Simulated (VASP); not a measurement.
**How uniaxial stress along [111] changes Ge**

How do the elastic response and the band edges of Ge follow uniaxial stress along [111]?

Method: PBEsol; plane waves and PAW (Ge_d), in the first sound run; inputs show where later runs differ, in VASP 6.6.1.

**1. The structure**

Symmetry: Fd-3m, No. 227, cubic system. Conventional cell: a = 5.658 Å, b = 5.658 Å, c = 5.658 Å, α = 90.00°, β = 90.00°, γ = 90.00°. Nearest to Ge lie 4 Ge at 2.45 Å.

Coordinates:

```cif
data_structure
_symmetry_space_group_name_H-M 'P 1'
_symmetry_Int_Tables_number 1
_cell_length_a 4.0008
_cell_length_b 4.0008
_cell_length_c 4.0008
_cell_angle_alpha 60.000
_cell_angle_beta 60.000
_cell_angle_gamma 60.000
_cell_volume 45.28
loop_
_atom_site_label
_atom_site_type_symbol
_atom_site_fract_x
_atom_site_fract_y
_atom_site_fract_z
_atom_site_occupancy
Ge1 Ge 0.00000 0.00000 0.00000 1
Ge2 Ge 0.25000 0.25000 0.25000 1
```

**2. Relax the crystal, PBEsol**

The series starts from the cell that this level prefers, so that zero strain is near zero stress.

Level: PBEsol; plane waves and PAW (Ge_d).

File INCAR:

```
SYSTEM = Ge
PREC = Accurate
ENCUT = 470
EDIFF = 1E-07
NELM = 120
ISMEAR = 0
SIGMA = 0.02
LREAL = .FALSE.
ALGO = Normal
GGA = PS
NBANDS = 20
LASPH = .TRUE.
LORBIT = 11
LWAVE = .FALSE.
LCHARG = .FALSE.
KPAR = 16
IBRION = 2
NSW = 40
ISIF = 3
EDIFFG = -0.005
POTIM = 0.4
```

File POSCAR:

```
Ge
1.0
    0.0000000000      2.8290000000      2.8290000000
    2.8290000000      0.0000000000      2.8290000000
    2.8290000000      2.8290000000      0.0000000000
Ge
2
Direct
    0.0000000000      0.0000000000      0.0000000000
    0.2500000000      0.2500000000      0.2500000000
```

File KPOINTS:

```
Automatic mesh
0
Gamma
9 9 9
0 0 0
```

The projector-augmented-wave data sets are Ge_d (PBE family, release 64).

On the command line:

```sh
$ mpirun -np 16 vasp_std
```

The log of the run:

```text
[banner, memory and clock lines left out]
running   16 mpi-ranks, on    1 nodes
[...]
|                                                                             |
|           W    W    AA    RRRRR   N    N  II  N    N   GGGG   !!!           |
|           W    W   A  A   R    R  NN   N  II  NN   N  G    G  !!!           |
|           W    W  A    A  R    R  N N  N  II  N N  N  G       !!!           |
|           W WW W  AAAAAA  RRRRR   N  N N  II  N  N N  G  GGG   !            |
|           WW  WW  A    A  R   R   N   NN  II  N   NN  G    G                |
|           W    W  A    A  R    R  N    N  II  N    N   GGGG   !!!           |
|                                                                             |
|     For optimal performance we recommend to set                             |
|       NCORE = 2 up to number-of-cores-per-socket                            |
|     NCORE specifies how many cores store one orbital (NPAR=cpu/NCORE).      |
|     This setting can greatly improve the performance of VASP for DFT.       |
[...]
DAV:  12    -0.986720076848E+01    0.32594E-06   -0.11601E-06  1832   0.202E-02    0.292E-04
DAV:  13    -0.986720072504E+01    0.43437E-07   -0.25217E-08   972   0.191E-03
   1 F= -.98672007E+01 E0= -.98671766E+01  d E =-.986720E+01
[...]
N       E                     dE             d eps       ncg     rms          rms(c)
DAV:   1    -0.987787164827E+01   -0.10671E-01   -0.13955E-01  1916   0.728E+00    0.599E-01
DAV:   2    -0.987012961041E+01    0.77420E-02   -0.10020E-02  1828   0.195E+00    0.297E-01
DAV:   3    -0.986767341193E+01    0.24562E-02   -0.38716E-03  1868   0.106E+00    0.698E-02
DAV:   4    -0.986749086403E+01    0.18255E-03   -0.46365E-04  1808   0.414E-01    0.149E-02
DAV:   5    -0.986748796863E+01    0.28954E-05   -0.30941E-05  1652   0.104E-01    0.107E-02
DAV:   6    -0.986748735574E+01    0.61289E-06   -0.18381E-06  1796   0.239E-02    0.613E-04
DAV:   7    -0.986748727270E+01    0.83047E-07   -0.95223E-08   964   0.523E-03
   2 F= -.98674873E+01 E0= -.98674661E+01  d E =-.286548E-03
 trial-energy change:   -0.000287  1 .order   -0.000299   -0.000583   -0.000016
 step:   1.0321(harm=  1.0277)  dis= 0.00000  next Energy=    -9.867488 (dE=-0.287E-03)
 reached required accuracy - stopping structural energy minimisation
```

The job ended after 9 s (16 MPI ranks of Intel Xeon Platinum 8488C (Sapphire Rapids), shared host; peak memory 2.9 GiB).

Lines that name or quote the potential files are left out of all logs, and their timing lines are given in words.

Parts of OUTCAR (step 2):

```text
  Total        0.0027003      0.0027003      0.0027003     -0.0000000      0.0000000      0.0000000
  in kB        0.0949901      0.0949901      0.0949901     -0.0000000      0.0000000      0.0000000
  external PRESSURE =       0.0949901 kB  Pullay stress =       0.0000000 kB

 POSITION                                       TOTAL-FORCE (eV/Angst)
 -----------------------------------------------------------------------------------
      0.00000      0.00000      0.00000        -0.000000     -0.000000     -0.000000
      1.41724      1.41724      1.41724         0.000000      0.000000      0.000000
 -----------------------------------------------------------------------------------
    total drift:                                0.000000      0.000000      0.000000

  FREE ENERGIE OF THE ION-ELECTRON SYSTEM (eV)
  ---------------------------------------------------
  free  energy   TOTEN  =        -9.8674872727 eV

  energy  without entropy=       -9.8674449508  energy(sigma->0) =       -9.86746611

 reached required accuracy - stopping structural energy minimisation

[... 3 further parts left out ...]
[key lines of the parts left out:]
E-fermi :   4.8111
```

Numbers from this step:

```
energy(sigma→0) of the program : -9.8675 eV
stress, compression positive   : 0.01 along [111], 0.01 across it (mean), GPa
volume                         : 45.546 Å³
ionic steps                    : 2
```

**3. Strain across the axis, PBEsol**

One member in full: the axis is strained by -2 %, and the two directions across it are strained alike until their mean stress is under 0.012 GPa or five steps are spent.

Level: PBEsol; plane waves and PAW (Ge_d).

INCAR, as its differences from that of step 2:

```diff
@@ -15,7 +15,7 @@
 LCHARG = .FALSE.
-KPAR = 16
-IBRION = 2
-NSW = 40
-ISIF = 3
-EDIFFG = -0.005
-POTIM = 0.4
+KPAR = 4
+IBRION = 1
+NSW = 25
+ISIF = 2
+EDIFFG = -0.004
+POTIM = 0.3
```

File POSCAR:

```
Ge
1.0
   -0.0445957770      2.8000856890      2.8000856890
    2.8000856890     -0.0445957770      2.8000856890
    2.8000856890      2.8000856890     -0.0445957770
Ge
2
Direct
    0.0000000000      0.0000000000      0.0000000000
    0.2500000000      0.2500000000      0.2500000000
```

KPOINTS is that of step 2.

On the command line:

```sh
$ mpirun -np 4 vasp_std
```

The log of the run:

```text
[banner, memory and clock lines left out]
running    4 mpi-ranks, on    1 nodes
[...]
[... a notice as in an earlier step ...]

 LDA part: xc-table for (Slater+PW92), standard interpolation
 POSCAR, INCAR and KPOINTS ok, starting setup
[...]
entering main loop
       N       E                     dE             d eps       ncg     rms          rms(c)
DAV:   1     0.171695832787E+03    0.17170E+03   -0.14154E+04  3696   0.362E+03
DAV:   2     0.138905094163E+02   -0.15781E+03   -0.15382E+03  3408   0.567E+02
DAV:   3    -0.927853335999E+01   -0.23169E+02   -0.23019E+02  3816   0.139E+02
DAV:   5    -0.100129432204E+02   -0.12057E-01   -0.12056E-01  3812   0.405E+00    0.330E+00
[...]
DAV:  10    -0.985637530122E+01   -0.24700E-04   -0.30882E-05  4396   0.506E-02    0.536E-03
DAV:  11    -0.985637659233E+01   -0.12911E-05   -0.31897E-06  3896   0.175E-02    0.162E-03
DAV:  12    -0.985637653008E+01    0.62255E-07   -0.95697E-07  4452   0.187E-02
   1 F= -.98563765E+01 E0= -.98563495E+01  d E =-.985638E+01
[...]
DAV:   2    -0.985931243507E+01   -0.65212E-03   -0.67684E-03  3620   0.890E-01    0.261E-02
DAV:   3    -0.985931717579E+01   -0.47407E-05   -0.13124E-04  4040   0.121E-01    0.121E-02
DAV:   4    -0.985931653523E+01    0.64056E-06   -0.68904E-06  4348   0.325E-02    0.221E-03
DAV:   5    -0.985931653060E+01    0.46366E-08   -0.69821E-07  3888   0.109E-02
   2 F= -.98593165E+01 E0= -.98592925E+01  d E =-.294000E-02
 BRION: g(F)=  0.379E-03 g(S)=  0.000E+00 retain N=  1 mean eig= 1.40
 eig:   1.404
[...]
N       E                     dE             d eps       ncg     rms          rms(c)
DAV:   1    -0.985948259468E+01   -0.16606E-03   -0.96026E-02  3888   0.254E+00    0.186E-02
DAV:   2    -0.985958848436E+01   -0.10589E-03   -0.10982E-03  3616   0.368E-01    0.104E-02
DAV:   3    -0.985958929542E+01   -0.81105E-06   -0.21403E-05  4084   0.481E-02    0.450E-03
DAV:   4    -0.985958922386E+01    0.71556E-07   -0.10358E-06  4120   0.120E-02    0.894E-04
DAV:   5    -0.985958922087E+01    0.29886E-08   -0.89714E-08  2212   0.377E-03
   3 F= -.98595892E+01 E0= -.98595651E+01  d E =-.272690E-03
 BRION: g(F)=  0.307E-06 g(S)=  0.000E+00 retain N=  1 mean eig= 1.45
 eig:   1.445
 reached required accuracy - stopping structural energy minimisation
```

Run time: 27 s. Hardware: 4 MPI ranks; peak memory 0.73 GiB.

Parts of OUTCAR (step 3):

```text
  Total        0.2444405      0.2444405      0.2444405      0.2472668      0.2472668      0.2472668
  in kB        8.7113895      8.7113895      8.7113895      8.8121136      8.8121136      8.8121136
  external PRESSURE =       8.7113895 kB  Pullay stress =       0.0000000 kB

 POSITION                                       TOTAL-FORCE (eV/Angst)
 -----------------------------------------------------------------------------------
     -0.00659     -0.00659     -0.00659        -0.001330     -0.001330     -0.001330
      1.39549      1.39549      1.39549         0.001330      0.001330      0.001330
 -----------------------------------------------------------------------------------
    total drift:                                0.000000      0.000000      0.000000

  FREE ENERGIE OF THE ION-ELECTRON SYSTEM (eV)
  ---------------------------------------------------
  free  energy   TOTEN  =        -9.8595892209 eV

  energy  without entropy=       -9.8595410528  energy(sigma->0) =       -9.85956514

[... 1 part as in an earlier step ...]

[... 3 further parts left out ...]
[key lines of the parts left out:]
E-fermi :   4.8659
```

This run gave:

```
energy(sigma→0) of the program : -9.8596 eV
stress, compression positive   : 2.63 along [111], -0.01 across it (mean), GPa
ionic steps                    : 3
```

**4. Band edges, HSE06**

Short lines in KPOINTS_OPT sample the zone centre along and across the axis, for masses, and the other valleys.

Level: HSE06; plane waves and PAW (Ge_d).

File INCAR:

```
SYSTEM = Ge
PREC = Accurate
ENCUT = 470
EDIFF = 1E-06
NELM = 100
ISMEAR = 0
SIGMA = 0.02
LREAL = .FALSE.
ALGO = Normal
LHFCALC = .TRUE.
AEXX = 0.25
GGA = PE
HFSCREEN = 0.2
LASPH = .TRUE.
NBANDS = 19
PRECFOCK = Fast
LWAVE = .FALSE.
LCHARG = .FALSE.
KPAR = 4
```

File POSCAR:

```
Ge
1.0
   -0.0445957770      2.8000856890      2.8000856890
    2.8000856890     -0.0445957770      2.8000856890
    2.8000856890      2.8000856890     -0.0445957770
Ge
2
Direct
    0.9988134141      0.9988134141      0.9988134141
    0.2511865859      0.2511865859      0.2511865859
```

File KPOINTS:

```
Automatic mesh
0
Gamma
5 5 5
0 0 0
```

File KPOINTS_OPT:

```
Line mode
6
Line-mode
Reciprocal
  0.00000000   0.00000000   0.00000000
  0.02552458   0.02552458   0.02552458

  0.00000000   0.00000000   0.00000000
 -0.01600696   0.01600696  -0.00000000

  0.31000000   0.31000000   0.00000000
  0.50000000   0.50000000   0.00000000

  0.00000000   0.31000000   0.31000000
  0.00000000   0.50000000   0.50000000

  0.45000000   0.45000000   0.45000000
  0.50000000   0.50000000   0.50000000

  0.45000000   0.00000000   0.00000000
  0.50000000   0.00000000   0.00000000

  0.42500000   0.42500000   0.00000000
  0.42464512   0.44728237   0.02228237

  0.50000000   0.50000000   0.50000000
  0.48399304   0.51600696   0.50000000
```

On the command line:

```sh
$ mpirun -np 4 vasp_std
```

The log of the run:

```text
[banner, memory and clock lines left out]
running    4 mpi-ranks, on    1 nodes
[...]
LDA part: xc-table for (Slater+PW92), standard interpolation
 found WAVECAR, reading the header
 POSCAR, INCAR and KPOINTS ok, starting setup
[...]
reading WAVECAR
 the WAVECAR file was read successfully
 initial charge from wavefunction
 entering main loop
       N       E                     dE             d eps       ncg     rms          rms(c)
DAV:   1    -0.106313276857E+02   -0.10631E+02   -0.12376E+00   946   0.221E+01    0.104E+00
DAV:   2    -0.106252477105E+02    0.60800E-02   -0.56099E-02   923   0.366E+00    0.746E-01
DAV:   3    -0.106222892524E+02    0.29585E-02   -0.10095E-02   982   0.188E+00    0.507E-01
DAV:   4    -0.106220426573E+02    0.24660E-03   -0.12015E-03   929   0.583E-01    0.316E-01
[...]
DAV:   8    -0.106219518752E+02    0.45802E-05   -0.15008E-06   624   0.898E-03    0.407E-02
DAV:   9    -0.106219500407E+02    0.18346E-05   -0.55384E-07   587   0.535E-03    0.241E-02
DAV:  10    -0.106219496053E+02    0.43531E-06   -0.24265E-07   452   0.365E-03
   1 F= -.10621950E+02 E0= -.10621950E+02  d E =-.145409E-36
 Start KPOINTS_OPT (optional k-point list driver)
k-point batch [1-19\48]
       N       E                     dE             ncg
DAV:   1    -0.477427100975E+04   -0.10770E+05      760
DAV:   2    -0.824702079456E+04   -0.34727E+04      722
DAV:   3    -0.871806972414E+04   -0.47105E+03      803
DAV:   4    -0.874419637928E+04   -0.26127E+02      785
DAV:   5    -0.874469328944E+04   -0.49691E+00      804
DAV:   6    -0.874470419002E+04   -0.10901E-01      794
DAV:   7    -0.874470462499E+04   -0.43497E-03      884
DAV:   8    -0.874470464168E+04   -0.16696E-04      713
DAV:   9    -0.874470464232E+04   -0.64256E-06      475
[...]
k-point batch [39-48\48]
       N       E                     dE             ncg
DAV:   1     0.513750493235E+04   -0.11059E+05      399
DAV:   2     0.326000385454E+04   -0.18775E+04      380
DAV:   3     0.301432017500E+04   -0.24568E+03      395
DAV:   4     0.300489265108E+04   -0.94275E+01      440
DAV:   5     0.300471597276E+04   -0.17668E+00      456
DAV:   6     0.300471157627E+04   -0.43965E-02      440
DAV:   7     0.300471139767E+04   -0.17859E-03      512
DAV:   8     0.300471139220E+04   -0.54762E-05      376
DAV:   9     0.300471139195E+04   -0.24251E-06      280
```

Run time: 13 min. Hardware: 4 MPI ranks; peak memory 1.1 GiB.

From OUTCAR (step 4):

```text
  LATTYP: Found a trigonal (rhomboedric) cell.
 ALAT       =     3.9601702634
 COS(alpha) =     0.4840120380

 Subroutine GETGRP returns: Found 12 space group operations
 (whereof  6 operations were pure point group operations)

The static configuration has the point symmetry C_3v.
 The point group associated with its full space group is D_3d.

 Found     19 irreducible k-points:

   k-points           NKPTS =     19   k-points in BZ     NKDIM =    125   number of bands    NBANDS=     19

   dimension x,y,z NGX =    28 NGY =   28 NGZ =   28
   dimension x,y,z NGXF=    56 NGYF=   56 NGZF=   56

   ENCUT  =  470.0 eV  34.54 Ry    5.88 a.u.   7.00  7.00  7.00*2*pi/ulx,y,z

   NELECT =      28.0000    total number of electrons

  exchange ACFDT corr.  =         0.00000000  see jH, gK, PRB 81, 115126

 E-fermi :   5.0653

 k-point     1 :       0.0000    0.0000    0.0000
  band No.  band energies     occupation
    ...
     10     -22.9519      2.00000
     11      -9.3657      2.00000
     12       4.6653      2.00000
     13       4.6653      2.00000
     14       4.8915      2.00000
     15       5.7030      0.00000
     16       7.9121      0.00000
     17       7.9121      0.00000
     18       8.1869      0.00000
     19      12.0219      0.00000

 k-point     2 :       0.2000    0.0000    0.0000
  band No.  band energies     occupation
    ...
     10     -22.9314      2.00000
     11      -8.8345      2.00000
     12       0.6908      2.00000
     13       3.9840      2.00000
     14       4.1391      2.00000
     15       6.4162      0.00000
     16       8.8521      0.00000
     17       9.0131      0.00000
     18      10.3976      0.00000
     19      13.6780      0.00000

 POSITION                                       TOTAL-FORCE (eV/Angst)
 -----------------------------------------------------------------------------------
      5.54898      5.54898      5.54898         0.023337      0.023337      0.023337
      1.39549      1.39549      1.39549        -0.023337     -0.023337     -0.023337
 -----------------------------------------------------------------------------------
    total drift:                               -0.000000     -0.000000     -0.000000

  FREE ENERGIE OF THE ION-ELECTRON SYSTEM (eV)
  ---------------------------------------------------
  free  energy   TOTEN  =       -10.6219496053 eV

  energy  without entropy=      -10.6219496053  energy(sigma->0) =      -10.62194961

[... 1 part as in an earlier step ...]

[... 7 further parts left out ...]
```

Read from the output:

| Item | Value |
| --- | --- |
| energy(sigma→0) of the program | -10.6219 eV |

**5. The whole series**

Hybrid runs start from orbitals of a short PBEsol run, not shown.

The other members went through these steps as far as the tables show, with the same cutoff and, step by step, the same mesh; 44 runs are not shown. The session took 7.0 core hours (wall time by ranks) on a shared machine.

```csv
strain along the axis (%),strain across the axis (%),"stress along the axis, tension positive (GPa)",energy above the unstrained row (meV/atom)
-2.000,0.360,-2.634,4.095
-1.500,0.226,-1.903,2.374
-1.000,0.154,-1.315,1.108
-0.500,0.090,-0.626,0.277
0,-0.019,0.029,0.000
0.500,-0.110,0.681,0.116
1.000,-0.180,1.363,0.701
1.500,-0.268,1.989,1.779
2.000,-0.344,2.629,3.299
```

Slopes at zero strain, from cubics through all rows: strain ratio -0.167, stress over strain 132 GPa.

Band edges at HSE06, counted from the valence-band top at Γ, with one row partly withheld:

```csv
strain along the axis (%),gap (eV),conduction band at Γ (eV),Δ or X valley along z (eV),Δ or X valley along x (eV),L valley along [111] (eV),L valley along [-111] (eV),second valence level below the top (eV),third valence level below the top (eV)
-2.000,0.450,0.811,0.911,0.911,0.450,0.814,0.226,0.226
-1.500,0.550,0.839,0.959,0.959,0.550,0.818,0.173,0.173
-1.000,0.645,0.852,1.011,1.011,0.645,0.824,0.112,0.112
-0.500,0.729,0.852,1.052,1.052,0.729,0.822,0.063,0.063
0,0.830,0.867,1.099,1.099,0.832,0.830,0.000,0.000
0.500,0.775,0.811,1.081,1.081,0.869,0.775,0.000,0.061
1.000,0.724,0.751,1.066,1.066,?,0.724,0.000,0.109
1.500,0.670,0.688,1.045,1.045,0.938,0.670,0.000,0.165
2.000,0.621,0.623,1.027,1.027,0.971,0.621,0.000,0.210
```

Conduction masses, in electron masses:

```csv
strain along the axis (%),"conduction mass at Γ, along the axis","conduction mass at Γ, across it","L [111] mass, longitudinal","L [111] mass, transverse along [1-10]"
-2.000,0.043,0.038,1.543,0.082
-1.500,0.041,0.038,1.556,0.082
-1.000,0.040,0.037,1.556,0.083
-0.500,0.037,0.037,1.578,0.083
0,0.036,0.036,1.565,0.083
0.500,0.034,0.035,1.581,0.084
1.000,0.032,0.034,1.585,0.084
1.500,0.031,0.033,1.601,0.084
2.000,0.029,0.031,1.595,0.084
```

**6. Working out the slope**

The quantity to fit is the splitting of the L valleys ([111] less [-111]) at HSE06: -0.364, -0.269, -0.178, -0.093, 0.002, 0.094, 0.267, 0.350 eV in the rows shown.

A least-squares parabola through the 8 rows shown, with d the strain along the axis less the strain across it, in %: E = − 8.96e-4 d² + 0.1526 d − 8.23e-4 (eV), r.m.s. residual 0.0015 eV.

For the withheld row, d = 1.18, the fit gives 0.1780 eV.

**7. The withheld row**

The calculation gives 0.1783 eV, so the prediction is 0.0003 eV too low.

The splitting is Ξu times 8/9 of d, with d as a fraction, so the linear term gives Ξu = 17.2 eV.

**8. What came out**

* Poisson ratio: 0.167
* Young's modulus along the axis: 132 GPa
* gap of the unstrained cell, HSE06: 0.83 eV
* shear deformation potential Ξu of the L valleys: 17.2 eV
* error of the predicted row: -0.3 meV

What this shows: As a check, the curvature of the energy gives 131 GPa for the same modulus (energy per volume = E/2 × strain²), 0 % from the slope of the stress. The energy also has a linear term worth 0.14 GPa that the stress column lacks, a mark of the finite basis. At HSE06 the lowest conduction valley is L throughout, and the gap runs between 0.45 and 0.83 eV. At zero strain Γ and L lie only 35 meV apart here, so their order is sensitive to the level and the lattice constant. The gap at PBEsol is under 0.05 eV in some or all rows and is left out; the elastic columns come from such cells and can be uneven. Hole masses are left out throughout, since the top bands are degenerate or cross in many series; of conduction masses, those of the Γ, L and (for Si and Ge under (001) strain) Δ valleys are kept where they change by under an eighth between rows. A measured gap of unstrained Ge is 0.74 eV (arxiv:cond-mat/0503738, indirect gap, 4.2 K); the static gaps here belong to the lattice relaxed at PBEsol. HSE06 ran on a coarser mesh than the semilocal levels. Spin-orbit coupling is left out at HSE06, so the valence splittings there lack it. Δ or X levels are the lowest on their line, refined by a parabola unless they lie at X; the gap is read from all points sampled and can differ from the lowest valley by some meV, or by tens of meV where strain moves the valence top off Γ. Temperature, zero-point motion and excitons are left out.

[Lines on the potential files, build, host, timing and source positions are cut from VASP's logs without a mark.]

[Logs are printed without paths, hosts, clocks, repeated set-up lines and the standing remarks that a program may print on its own settings, such as how far it seeks lower states.]

[Hosts, paths, dates, database ids (printed as entryN), source tags and the programs' standing remarks are cut or masked in the printed files.]

[In band tables of VASP the shares of atoms and orbitals are scaled to a sum of 1 inside the atoms' spheres.]
